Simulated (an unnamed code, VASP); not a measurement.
# Cross-check of Fe (Iron-alpha) between VASP and the unnamed code

Wanted: the spread between two codes on one cell, functional and k mesh. The cell comes out of the VASP series on this material, whose earlier steps may have relaxed, scaled or displaced it; both programs get it as it stands.

Method: plane waves, with VASP 6.6.1 beside it; relaxation of cell and atoms at PBE with D3(BJ), in the unnamed code.

## (1) Starting point

The structure is cubic, space group Im-3m (No. 229). The conventional cell has a = 2.799 Å, b = 2.799 Å, c = 2.799 Å, α = 90.00°, β = 90.00°, γ = 90.00°. Nearest to Fe lie 8 Fe at 2.42 Å.

## (2) VASP: relaxation of cell and atoms, PBE with D3(BJ)

The relaxed volume is the usual yardstick between codes: its relative difference is about their pressure difference at one cell divided by the bulk modulus.

Lines of VASP's logs that name or quote its potential files are left out.

INCAR reads:

```
SYSTEM = Fe
PREC = Accurate
ENCUT = 400
EDIFF = 1E-06
NELM = 100
ISMEAR = 1
SIGMA = 0.2
LREAL = .FALSE.
ALGO = Normal
GGA = PE
IVDW = 12
NBANDS = 12
ISPIN = 2
MAGMOM = 2.25
LASPH = .TRUE.
LMAXMIX = 4
LORBIT = 11
LWAVE = .FALSE.
LCHARG = .FALSE.
KPAR = 4
IBRION = 2
NSW = 60
ISIF = 3
EDIFFG = -0.01
```

POSCAR reads:

```
Fe
1.0
   -1.3993069448      1.3993069448      1.3993069448
    1.3993069448     -1.3993069448      1.3993069448
    1.3993069448      1.3993069448     -1.3993069448
Fe
1
Direct
    0.0000000000      0.0000000000      0.0000000000
```

KPOINTS reads:

```
Automatic mesh
0
Gamma
10 10 10
0 0 0
```

PAW data sets: Fe (PBE family, release 64).

Started as:

```bash
> mpirun -np 4 vasp_std
```

Numbers of over 12 decimals in the logs are rounded to 6 here.

Log:

```text
[banner, memory and clock lines left out]
running    4 mpi-ranks, on    1 nodes
 distrk:  each k-point on    1 cores,    4 groups
 distr:  one band on    1 cores,    1 groups

 POSCAR found type information on POSCAR Fe
 POSCAR found :  1 types and       1 ions
 LDA part: xc-table for (Slater+PW92), standard interpolation
 POSCAR, INCAR and KPOINTS ok, starting setup
 FFT: planning ... GRIDC
 FFT: planning ... GRID_SOFT
 FFT: planning ... GRID
 WAVECAR not read
 entering main loop
       N       E                     dE             d eps       ncg     rms          rms(c)
DAV:   1     0.152289524262E+02    0.15229E+02   -0.34058E+03  2560   0.674E+02
DAV:   2    -0.869656895843E+01   -0.23926E+02   -0.22163E+02  2344   0.115E+02
DAV:   3    -0.925340758364E+01   -0.55684E+00   -0.54560E+00  2616   0.201E+01
DAV:   4    -0.925530894224E+01   -0.19014E-02   -0.19011E-02  2528   0.104E+00
DAV:   5    -0.925531952016E+01   -0.10578E-04   -0.10578E-04  2604   0.816E-02    0.118E+01
DAV:   6    -0.830033141420E+01    0.95499E+00   -0.10183E+01  2532   0.423E+01    0.491E+00
DAV:   7    -0.825255441950E+01    0.47777E-01   -0.53594E-01  2584   0.944E+00    0.315E+00
DAV:   8    -0.824982025132E+01    0.27342E-02   -0.94738E-03  2780   0.712E-01    0.154E+00
DAV:   9    -0.824102350212E+01    0.87967E-02   -0.11828E-02  2936   0.783E-01    0.592E-01
DAV:  10    -0.824277215400E+01   -0.17487E-02   -0.11093E-03  2620   0.295E-01    0.249E-01
DAV:  11    -0.824289644780E+01   -0.12429E-03   -0.16221E-03  2560   0.316E-01    0.848E-02
DAV:  12    -0.824294855188E+01   -0.52104E-04   -0.43223E-05  2692   0.540E-02    0.514E-02
DAV:  13    -0.824296344329E+01   -0.14891E-04   -0.17383E-05  2636   0.368E-02    0.726E-03
DAV:  14    -0.824296439397E+01   -0.95068E-06   -0.84005E-07  1340   0.121E-02
   1 F= -.86140185E+01 E0= -.86137517E+01  d E =-.861402E+01  mag=     2.1299
 curvature:   0.00 expect dE= 0.000E+00 dE for cont linesearch  0.000E+00
 trial: gam= 0.00000 g(F)=  0.249E-63 g(S)=  0.499E-03 ort = 0.000E+00 (trialstep = 0.100E+01)
 search vector abs. value=  0.499E-03
 bond charge predicted
       N       E                     dE             d eps       ncg     rms          rms(c)
DAV:   1    -0.825135386956E+01   -0.83904E-02   -0.10078E-01  2472   0.474E+00    0.652E-01
DAV:   2    -0.824657654348E+01    0.47773E-02   -0.43253E-02  2528   0.250E+00    0.560E-01
DAV:   3    -0.824623095838E+01    0.34559E-03   -0.18162E-03  2592   0.556E-01    0.244E-01
DAV:   4    -0.824617240278E+01    0.58556E-04   -0.23622E-05  2564   0.664E-02    0.571E-02
DAV:   5    -0.824612218889E+01    0.50214E-04   -0.58083E-05  2488   0.577E-02    0.102E-02
DAV:   6    -0.824612339706E+01   -0.12082E-05   -0.98161E-07  1872   0.105E-02    0.547E-03
DAV:   7    -0.824612395829E+01   -0.56123E-06   -0.10803E-07  1144   0.335E-03
   2 F= -.86139277E+01 E0= -.86137462E+01  d E =0.908594E-04  mag=     2.1305
 trial-energy change:    0.000091  1 .order    0.000094   -0.000499    0.000687
 step:   0.4208(harm=  0.4208)  dis= 0.00000  next Energy=    -8.614124 (dE=-0.105E-03)
 bond charge predicted
       N       E                     dE             d eps       ncg     rms          rms(c)
DAV:   1    -0.824615926036E+01   -0.35863E-04   -0.33600E-02  2480   0.272E+00    0.370E-01
DAV:   2    -0.824457410160E+01    0.15852E-02   -0.13402E-02  2528   0.141E+00    0.306E-01
DAV:   3    -0.824447643493E+01    0.97667E-04   -0.46547E-04  2592   0.283E-01    0.141E-01
DAV:   4    -0.824445915389E+01    0.17281E-04   -0.64705E-06  2540   0.329E-02    0.312E-02
DAV:   5    -0.824444481899E+01    0.14335E-04   -0.19730E-05  2504   0.314E-02    0.559E-03
DAV:   6    -0.824444462373E+01    0.19527E-06   -0.26948E-07  1308   0.535E-03
   3 F= -.86141272E+01 E0= -.86138985E+01  d E =-.108687E-03  mag=     2.1303
 curvature:  -0.21 expect dE=-0.202E-07 dE for cont linesearch -0.202E-07
 trial: gam= 0.00000 g(F)=  0.176E-63 g(S)=  0.960E-07 ort =-0.692E-05 (trialstep = 0.884E+00)
 search vector abs. value=  0.961E-07
 reached required accuracy - stopping structural energy minimisation
```

Hardware: 4 MPI ranks of AMD EPYC 9R45 (Zen 5), shared host.

From OUTCAR (step 2):

```text
ion  position               nearest neighbor table
   1  0.000  0.000  0.000-

  LATTYP: Found a body centered cubic cell.
 ALAT       =     2.7986138896

 Subroutine GETGRP returns: Found 48 space group operations
 (whereof 48 operations were pure point group operations)

The static configuration has the point symmetry O_h .

 Found     47 irreducible k-points:

   k-points           NKPTS =     47   k-points in BZ     NKDIM =     47   number of bands    NBANDS=     12

   dimension x,y,z NGX =    16 NGY =   16 NGZ =   16
   dimension x,y,z NGXF=    32 NGYF=   32 NGZF=   32

   ENCUT  =  400.0 eV  29.40 Ry    5.42 a.u.   3.95  3.95  3.95*2*pi/ulx,y,z

   NELECT =       8.0000    total number of electrons

 k-points in reciprocal lattice and weights: Automatic mesh
   0.00000000  0.00000000  0.00000000       0.001
   0.10000000  0.00000000  0.00000000       0.012
   0.20000000  0.00000000  0.00000000       0.012
   0.30000000  0.00000000  0.00000000       0.012
   0.40000000  0.00000000  0.00000000       0.012
   0.50000000  0.00000000  0.00000000       0.006
   0.10000000  0.10000000  0.00000000       0.024
   0.20000000  0.10000000  0.00000000       0.048
   0.30000000  0.10000000 -0.00000000       0.048
[...]
0.50000000  0.50000000  0.40000000       0.012
   0.50000000  0.50000000  0.50000000       0.001

 Edisp (eV)   -0.36780

 average (electrostatic) potential at core
       1 -43.0408

 E-fermi :   6.2123

 spin component 1
 k-point     1 :       0.0000    0.0000    0.0000
  band No.  band energies     occupation
    ...
      2       3.7942      1.00000
      3       3.7942      1.00000
      4       3.7942      1.00000
      5       5.0742      1.00000
      6       5.0742      1.00000
      7      31.5170      0.00000
      8      31.5170      0.00000
      9      31.5170      0.00000
     10      36.8167      0.00000
     11      36.8167      0.00000
    ...

 k-point     2 :       0.1000    0.0000    0.0000
  band No.  band energies     occupation
    ...
      2       3.6780      1.00000
      3       3.7788      1.00000
      4       4.0248      1.00000
      5       4.9689      1.00000
      6       5.0843      1.00000
      7      29.1595      0.00000
      8      30.8622      0.00000
      9      31.2776      0.00000
     10      35.8749      0.00000
     11      35.8982      0.00000
    ...

 k-point     3 :       0.2000    0.0000    0.0000
  band No.  band energies     occupation
    ...
      2       3.3822      1.00000
      3       3.6711      1.00000
      4       4.6599      1.00000
      5       4.8694      1.00000
      6       5.1198      1.00000
      7      24.7212      0.00000
      8      28.8657      0.00000
      9      30.8244      0.00000
     10      32.4883      0.00000
     11      34.7400      0.00000
    ...

 k-point     4 :       0.3000    0.0000    0.0000
  band No.  band energies     occupation
    ...
      2       3.0316      1.00000
      3       3.8375      1.00000
      4       4.9872      1.00000
      5       5.1817      1.00000
      6       5.5204      1.00001
      7      20.0260      0.00000
      8      26.7666      0.00000
      9      29.6272      0.00000
     10      30.4486      0.00000
     11      34.1300      0.00000
    ...

 k-point     5 :       0.4000    0.0000    0.0000
  band No.  band energies     occupation
      1       1.0451      1.00000
      2       2.7591      1.00000
      3       4.9719      1.00000
      4       5.2474      1.00000
      5       5.4840      1.00000
      6       6.2962      0.17718
      7      15.8894      0.00000
      8      25.3267      0.00000
      9      27.6380      0.00000
     10      30.2257      0.00000
    ...

 k-point     6 :       0.5000    0.0000    0.0000
  band No.  band energies     occupation
      1       1.0679      1.00000
      2       2.6577      1.00000
      3       5.1457      1.00000
      4       5.2768      1.00000
      5       6.6166     -0.00745
      6       6.6863     -0.00203
      7      13.8207      0.00000
      8      24.8197      0.00000
      9      26.9112      0.00000
    ...

 Edisp (eV)   -0.36968

  Total      -0.00081    -0.00081    -0.00081     0.00000     0.00000     0.00000
  in kB      -0.11865    -0.11865    -0.11865     0.00000     0.00000     0.00000
  external pressure =       -0.12 kB  Pullay stress =        0.00 kB

  energy-cutoff  :      400.00
  volume of cell :       11.00
      direct lattice vectors                 reciprocal lattice vectors
    -1.400974909  1.400974909  1.400974909     0.000000000  0.356894329  0.356894329
     1.400974909 -1.400974909  1.400974909     0.356894329  0.000000000  0.356894329
     1.400974909  1.400974909 -1.400974909     0.356894329  0.356894329  0.000000000

 POSITION                                       TOTAL-FORCE (eV/Angst)
 -----------------------------------------------------------------------------------
      0.00000      0.00000      0.00000         0.000000     -0.000000      0.000000
 -----------------------------------------------------------------------------------
    total drift:                               -0.000000      0.000000      0.000000

  FREE ENERGIE OF THE ION-ELECTRON SYSTEM (eV)
  ---------------------------------------------------
  free  energy   TOTEN  =        -8.6141272154 eV

  energy  without entropy=       -8.6134411865  energy(sigma->0) =       -8.61389854

 reached required accuracy - stopping structural energy minimisation

 total charge
# of ion       s       p       d       tot
------------------------------------------
    1        0.500   0.574   6.262   7.336

 magnetization (x)
# of ion       s       p       d       tot
------------------------------------------
    1       -0.015  -0.064   2.204   2.125

[... 6 further parts left out ...]
```

The cell holds one magnetic atom, so no antiferromagnetic order fits into it. Dispersion corrections of this kind ignore metallic screening and tend to overbind metals.

(Part 1 of 2 ends here.)

[Lines on the potential files, build, host, timing and source positions are cut from VASP's logs without a mark.]

[Logs are printed without paths, hosts, clocks, repeated set-up lines and the standing remarks that a program may print on its own settings, such as how far it seeks lower states.]

[Hosts, paths, dates, database ids (printed as entryN), source tags and the programs' standing remarks are cut or masked in the printed files.]
